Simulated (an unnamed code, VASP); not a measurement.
## BaZrO3 in two plane-wave programs

Aim: how closely do two programs agree when they are given the same cell, functional and k mesh? The cell is taken from a series of runs on this material, whose earlier steps may have relaxed, scaled, displaced or heated it; both programs get it as it stands.

Main program and level: unnamed code; plane waves, with VASP 6.6.1 beside it; LDA.

## 1. The starting structure

Symmetry: Pm-3m, No. 221, cubic system. Conventional cell: a = 4.120 Å, b = 4.120 Å, c = 4.120 Å, α = 90.00°, β = 90.00°, γ = 90.00°. Nearest to O lie 2 Zr at 2.06 Å and 4 Ba at 2.91 Å. Nearest to Zr lie 6 O at 2.06 Å. Ba has 12 O at 2.91 Å nearest. Farther neighbours and most contacts between anions are not listed.

## 2. VASP: zone-centre phonons, LDA

Second derivatives magnify differences that forces hide, and they need a tight electronic threshold.

Lines of VASP's logs that name or quote its potential files are left out.

INCAR reads:

```
SYSTEM = BaZrO3
PREC = Accurate
ENCUT = 600
EDIFF = 1E-08
NELM = 120
ISMEAR = 0
SIGMA = 0.01
LREAL = .FALSE.
ALGO = Normal
GGA = PW92
NBANDS = 26
LASPH = .TRUE.
LORBIT = 11
LWAVE = .FALSE.
LCHARG = .FALSE.
ISIF = 2
IBRION = 8
LEPSILON = .TRUE.
GGA_COMPAT = .FALSE.
EFERMI = MIDGAP
KPAR = 2
```

POSCAR reads:

```
BaZrO3
1.0
    4.1196822499      0.0000000000      0.0000000000
    0.0000000000      4.1196822499      0.0000000000
    0.0000000000      0.0000000000      4.1196822499
O Zr Ba
3 1 1
Direct
    0.0000000000      0.5000000000      0.5000000000
    0.5000000000      0.0000000000      0.5000000000
    0.5000000000      0.5000000000      0.0000000000
    0.5000000000      0.5000000000      0.5000000000
    0.0000000000      0.0000000000      0.0000000000
```

KPOINTS reads:

```
Automatic mesh
0
Gamma
8 8 8
0 0 0
```

PAW data sets: O, Zr_sv and Ba_sv (LDA family, release 64).

On the command line:

```sh
$ mpirun -np 2 vasp_std
```

Numbers of over 12 decimals in the logs are rounded to 6 here.

The program printed:

```text
[banner, memory and clock lines left out]
running    2 mpi-ranks, on    1 nodes
 distrk:  each k-point on    1 cores,    2 groups
 distr:  one band on    1 cores,    1 groups

 POSCAR found type information on POSCAR O ZrBa
 POSCAR found :  3 types and       5 ions
|                                                                             |
|               ----> ADVICE to this user running VASP <----                  |
|                                                                             |
|     You enforced a specific xc type in the INCAR file but a different       |
|     [... a line on the potential file left out ...]
|     I HOPE YOU KNOW WHAT YOU ARE DOING!                                     |
|                                                                             |

 LDA part: xc-table for (Slater(with rela. corr.)+PW92), standard interpolation
 POSCAR, INCAR and KPOINTS ok, starting setup
 FFT: planning ... GRIDC
 FFT: planning ... GRID_SOFT
 FFT: planning ... GRID
 WAVECAR not read
 entering main loop
       N       E                     dE             d eps       ncg     rms          rms(c)
DAV:   1     0.340127646092E+03    0.34013E+03   -0.24366E+04  1820   0.171E+03
DAV:   2    -0.309242243095E+02   -0.37105E+03   -0.36129E+03  2256   0.396E+02
DAV:   3    -0.524636056814E+02   -0.21539E+02   -0.21476E+02  2898   0.917E+01
DAV:   4    -0.530185377043E+02   -0.55493E+00   -0.55441E+00  2558   0.120E+01
DAV:   5    -0.530281945819E+02   -0.96569E-02   -0.96561E-02  2600   0.127E+00    0.324E+01
DAV:   6    -0.459186517500E+02    0.71095E+01   -0.39780E+01  2150   0.413E+01    0.149E+01
DAV:   7    -0.457908580092E+02    0.12779E+00   -0.29915E+00  2520   0.100E+01    0.901E+00
DAV:   8    -0.457321169807E+02    0.58741E-01   -0.29329E-01  2344   0.417E+00    0.662E-01
DAV:   9    -0.457273806213E+02    0.47364E-02   -0.51741E-02  2500   0.131E+00    0.469E-01
DAV:  10    -0.457273748697E+02    0.57516E-05   -0.12482E-02  2430   0.953E-01    0.225E-01
DAV:  11    -0.457270629299E+02    0.31194E-03   -0.19650E-03  2300   0.389E-01    0.280E-02
DAV:  12    -0.457270628455E+02    0.84400E-07   -0.10017E-04  2536   0.710E-02    0.272E-02
DAV:  13    -0.457270618926E+02    0.95294E-06   -0.55817E-06  2404   0.176E-02    0.325E-03
DAV:  14    -0.457270618626E+02    0.29910E-07   -0.69551E-07  2568   0.691E-03    0.248E-03
DAV:  15    -0.457270618510E+02    0.11600E-07   -0.53654E-08  2348   0.214E-03    0.530E-04
DAV:  16    -0.457270618503E+02    0.79899E-09   -0.11751E-08  1562   0.806E-04
   1 F= -.45727062E+02 E0= -.45727062E+02  d E =0.000000E+00
 Linear response reoptimize wavefunctions to high precision
DAV:   1    -0.457270618503E+02   -0.57753E-10   -0.25490E-09  1384   0.364E-04
DAV:   2    -0.457270618504E+02   -0.64574E-10   -0.35772E-10  1098   0.110E-04
 Linear response G [H, r] |phi>, progress :
  Direction:   1
       N       E                     dE             d eps       ncg     rms
RMM:   1    -0.138601967212E+03   -0.13860E+03    0.11325E+03  4014   0.158E+02
RMM:   2    -0.133857406378E+03    0.47446E+01   -0.41442E+01  3391   0.308E+01
RMM:   3    -0.135266858802E+03   -0.14095E+01   -0.81274E+00  3948   0.934E+00
RMM:   4    -0.135632639246E+03   -0.36578E+00   -0.13970E+00  4195   0.353E+00
RMM:   5    -0.135702286159E+03   -0.69647E-01   -0.25346E-01  4260   0.139E+00
RMM:   6    -0.135716773651E+03   -0.14487E-01   -0.38363E-02  4337   0.602E-01
RMM:   7    -0.135719565495E+03   -0.27918E-02    0.38279E-02  4246   0.307E-01
RMM:   8    -0.135720675661E+03   -0.11102E-02   -0.16030E-02  4239   0.176E-01
RMM:   9    -0.135721090069E+03   -0.41441E-03   -0.17145E-02  4225   0.112E-01
RMM:  10    -0.135721242413E+03   -0.15234E-03   -0.82809E-03  4173   0.763E-02
RMM:  11    -0.135721347924E+03   -0.10551E-03   -0.52987E-03  4099   0.540E-02
RMM:  12    -0.135721387972E+03   -0.40048E-04   -0.39378E-03  4043   0.406E-02
RMM:  13    -0.135721412116E+03   -0.24144E-04   -0.15848E-03  3991   0.315E-02
RMM:  14    -0.135721435377E+03   -0.23261E-04   -0.80383E-04  3957   0.260E-02
RMM:  15    -0.135721434333E+03    0.10438E-05   -0.92854E-04  3897   0.221E-02
RMM:  16    -0.135721449885E+03   -0.15552E-04   -0.50980E-04  3840   0.196E-02
RMM:  17    -0.135721450212E+03   -0.32684E-06    0.35730E-04  3816   0.179E-02
RMM:  18    -0.135721459899E+03   -0.96864E-05    0.99876E-05  3751   0.167E-02
RMM:  19    -0.135721441554E+03    0.18345E-04   -0.15774E-03  3727   0.159E-02
RMM:  20    -0.135721454909E+03   -0.13355E-04    0.15396E-03  3684   0.153E-02
RMM:  21    -0.135721446052E+03    0.88574E-05    0.22483E-05  3658   0.149E-02
RMM:  22    -0.135721459913E+03   -0.13861E-04    0.20363E-04  3624   0.146E-02
 Linear response G [H, r] |phi>, progress :
  Direction:   2
       N       E                     dE             d eps       ncg     rms
[...]
RMM:   4    -0.372059704056E+00   -0.18743E-02   -0.17266E-03  7371   0.158E-01    0.302E-02
RMM:   5    -0.372382500251E+00   -0.32280E-03   -0.33730E-04  7963   0.592E-02    0.964E-03
RMM:   6    -0.372438835790E+00   -0.56336E-04   -0.62719E-05  8571   0.224E-02    0.531E-03
RMM:   7    -0.372414458405E+00    0.24377E-04   -0.48893E-05  7946   0.113E-02    0.122E-03
RMM:   8    -0.372423739789E+00   -0.92814E-05   -0.44850E-05  8527   0.548E-03    0.347E-04
[...]
RMM:   4    -0.363717765422E+00   -0.14917E-02   -0.75938E-04 11355   0.114E-01    0.158E-02
RMM:   5    -0.363762859274E+00   -0.45094E-04   -0.13130E-04 13529   0.341E-02    0.482E-03
RMM:   6    -0.363790418012E+00   -0.27559E-04   -0.17601E-05 14387   0.119E-02    0.157E-03
RMM:   7    -0.363785294093E+00    0.51239E-05   -0.83030E-07 14381   0.535E-03    0.487E-04
RMM:   8    -0.363787204017E+00   -0.19099E-05    0.10949E-05 15336   0.273E-03    0.234E-04
RMM:   9    -0.363786497077E+00    0.70694E-06    0.50108E-06 15156   0.163E-03    0.815E-05
RMM:  10    -0.363787461812E+00   -0.96473E-06    0.58887E-06 15322   0.112E-03    0.357E-05
RMM:  11    -0.363787992604E+00   -0.53079E-06    0.11251E-06 15351   0.803E-04    0.206E-05
RMM:  12    -0.363788245128E+00   -0.25252E-06    0.26582E-06 15376   0.630E-04    0.147E-05
RMM:  13    -0.363788396537E+00   -0.15141E-06    0.33122E-07 15420   0.506E-04    0.915E-06
RMM:  14    -0.363788621238E+00   -0.22470E-06    0.12000E-06 15429   0.435E-04    0.100E-05
RMM:  15    -0.363788502810E+00    0.11843E-06    0.10326E-07 15298   0.382E-04    0.920E-06
RMM:  16    -0.363788616733E+00   -0.11392E-06    0.56690E-07 15139   0.350E-04    0.415E-06
RMM:  17    -0.363788640079E+00   -0.23346E-07    0.19151E-07 15527   0.324E-04    0.161E-06
RMM:  18    -0.363788622254E+00    0.17825E-07    0.26794E-07 14866   0.308E-04    0.298E-06
RMM:  19    -0.363788633045E+00   -0.10791E-07   -0.47129E-08 14505   0.296E-04    0.422E-06
RMM:  20    -0.363788633463E+00   -0.41776E-09    0.10966E-07 13914   0.288E-04    0.337E-06
RMM:  21    -0.363788625408E+00    0.80546E-08   -0.20988E-07 13872   0.284E-04    0.578E-06
RMM:  22    -0.363788626926E+00   -0.15182E-08    0.11898E-08 13670   0.280E-04    0.444E-06
 first order change of Fermi-energy   0.57205E-04
 force on displaced ion       1 direction 2 :   0.000  -2.255   0.000
 Born effective charge ion    1 direction 2 :   0.000  -2.036   0.000
 Linear response progress:
  Degree of freedom:   3/  4
       N       E                     dE             d eps       ncg     rms          rms(c)
RMM:   1    -0.745801553985E+00   -0.74580E+00    0.23107E+00  5344   0.965E+00
RMM:   2    -0.700616454637E+00    0.45185E-01   -0.17337E-01  6248   0.183E+00    0.234E-01
RMM:   3    -0.703691892759E+00   -0.30754E-02   -0.34372E-02  7321   0.544E-01    0.924E-02
RMM:   4    -0.705760096839E+00   -0.20682E-02   -0.82183E-03  8275   0.215E-01    0.429E-02
RMM:   5    -0.705910115486E+00   -0.15002E-03   -0.59848E-04  8528   0.732E-02    0.200E-02
RMM:   6    -0.705817548710E+00    0.92567E-04   -0.10955E-04  8713   0.341E-02    0.169E-03
RMM:   7    -0.705814881930E+00    0.26668E-05   -0.22000E-05  8664   0.153E-02    0.158E-03
RMM:   8    -0.705816091883E+00   -0.12100E-05   -0.10416E-05  9129   0.785E-03    0.897E-04
RMM:   9    -0.705818781651E+00   -0.26898E-05    0.49587E-07  9286   0.459E-03    0.510E-04
RMM:  10    -0.705822460725E+00   -0.36791E-05   -0.29637E-06  8918   0.315E-03    0.100E-04
RMM:  11    -0.705824121578E+00   -0.16609E-05   -0.24720E-06  9405   0.221E-03    0.924E-05
RMM:  12    -0.705825787100E+00   -0.16655E-05   -0.15004E-06  9287   0.170E-03    0.332E-05
RMM:  13    -0.705826691251E+00   -0.90415E-06   -0.87896E-07  9461   0.137E-03    0.315E-05
RMM:  14    -0.705828600862E+00   -0.19096E-05   -0.89372E-07  9154   0.117E-03    0.351E-05
RMM:  15    -0.705828274982E+00    0.32588E-06   -0.53317E-07  9515   0.100E-03    0.255E-05
RMM:  16    -0.705828439510E+00   -0.16453E-06   -0.68865E-07  9697   0.881E-04    0.383E-05
RMM:  17    -0.705828016590E+00    0.42292E-06   -0.71243E-07  9151   0.796E-04    0.703E-05
RMM:  18    -0.705828881729E+00   -0.86514E-06   -0.72816E-07  8893   0.737E-04    0.613E-05
RMM:  19    -0.705829133384E+00   -0.25165E-06   -0.66526E-07  9572   0.671E-04    0.645E-05
RMM:  20    -0.705828719820E+00    0.41356E-06   -0.68884E-07  8999   0.628E-04    0.887E-05
RMM:  21    -0.705829267236E+00   -0.54742E-06   -0.56367E-07  9052   0.593E-04    0.809E-05
RMM:  22    -0.705829186423E+00    0.80812E-07   -0.54218E-07  9479   0.555E-04    0.912E-05
RMM:  23    -0.705829247697E+00   -0.61274E-07   -0.48375E-07  9467   0.528E-04    0.965E-05
 first order change of Fermi-energy   0.57643E-03
 force on displaced ion       4 direction 1 : -11.272   0.000   0.000
 Born effective charge ion    4 direction 1 :   6.117   0.000   0.000
 Linear response progress:
  Degree of freedom:   4/  4
       N       E                     dE             d eps       ncg     rms          rms(c)
RMM:   1    -0.195035825688E+00   -0.19504E+00    0.12000E-01  8187   0.168E+00
RMM:   2    -0.199139990257E+00   -0.41042E-02   -0.26959E-02  6908   0.402E-01    0.874E-02
RMM:   3    -0.199717226594E+00   -0.57724E-03   -0.23160E-03  7617   0.139E-01    0.602E-02
RMM:   4    -0.199983986855E+00   -0.26676E-03   -0.31235E-04  7463   0.745E-02    0.121E-02
RMM:   5    -0.200072157975E+00   -0.88171E-04   -0.65572E-05  8539   0.252E-02    0.683E-03
RMM:   6    -0.200135148274E+00   -0.62990E-04   -0.10577E-05  8618   0.106E-02    0.152E-03
RMM:   7    -0.200140012782E+00   -0.48645E-05   -0.19839E-06  8516   0.481E-03    0.109E-03
RMM:   8    -0.200147716834E+00   -0.77041E-05   -0.12717E-06  8783   0.259E-03    0.142E-04
RMM:   9    -0.200148013438E+00   -0.29660E-06   -0.30121E-07  9063   0.143E-03    0.134E-04
RMM:  10    -0.200147386726E+00    0.62671E-06   -0.74741E-07  8842   0.983E-04    0.503E-05
RMM:  11    -0.200147692082E+00   -0.30536E-06   -0.12693E-07  9307   0.689E-04    0.325E-05
RMM:  12    -0.200147819856E+00   -0.12777E-06   -0.28756E-07  9167   0.536E-04    0.152E-05
RMM:  13    -0.200147941860E+00   -0.12200E-06   -0.88472E-08  9405   0.445E-04    0.659E-06
RMM:  14    -0.200147860813E+00    0.81047E-07   -0.18876E-07  9225   0.385E-04    0.103E-05
RMM:  15    -0.200147881129E+00   -0.20316E-07   -0.16117E-07  9247   0.348E-04    0.472E-06
RMM:  16    -0.200147888316E+00   -0.71869E-08   -0.17100E-07  9141   0.323E-04    0.757E-06
RMM:  17    -0.200147887750E+00    0.56522E-09   -0.15938E-07  8572   0.306E-04    0.749E-06
RMM:  18    -0.200147887499E+00    0.25114E-09   -0.14528E-07  9105   0.296E-04    0.729E-06
RMM:  19    -0.200147891681E+00   -0.41820E-08   -0.98341E-08  8900   0.288E-04    0.723E-06
 first order change of Fermi-energy  -0.34444E-03
 force on displaced ion       5 direction 1 :  -4.492   0.000  -0.000
 Born effective charge ion    5 direction 1 :   2.745   0.000   0.000
 Born effective charges drift removed
 Linear response finished
```

Hardware: 2 MPI ranks of Intel Xeon Platinum 8375C at 2.90GHz (Ice Lake), shared host.

[end of part 1 of 3]

[Lines on the potential files, build, host, timing and source positions are cut from VASP's logs without a mark.]

[Logs are printed without paths, hosts, clocks, repeated set-up lines and the standing remarks that a program may print on its own settings, such as how far it seeks lower states.]

[Hosts, paths, dates, database ids (printed as entryN), source tags and the programs' standing remarks are cut or masked in the printed files.]

[VASP runs that did not converge can be left out without a line of their own.]
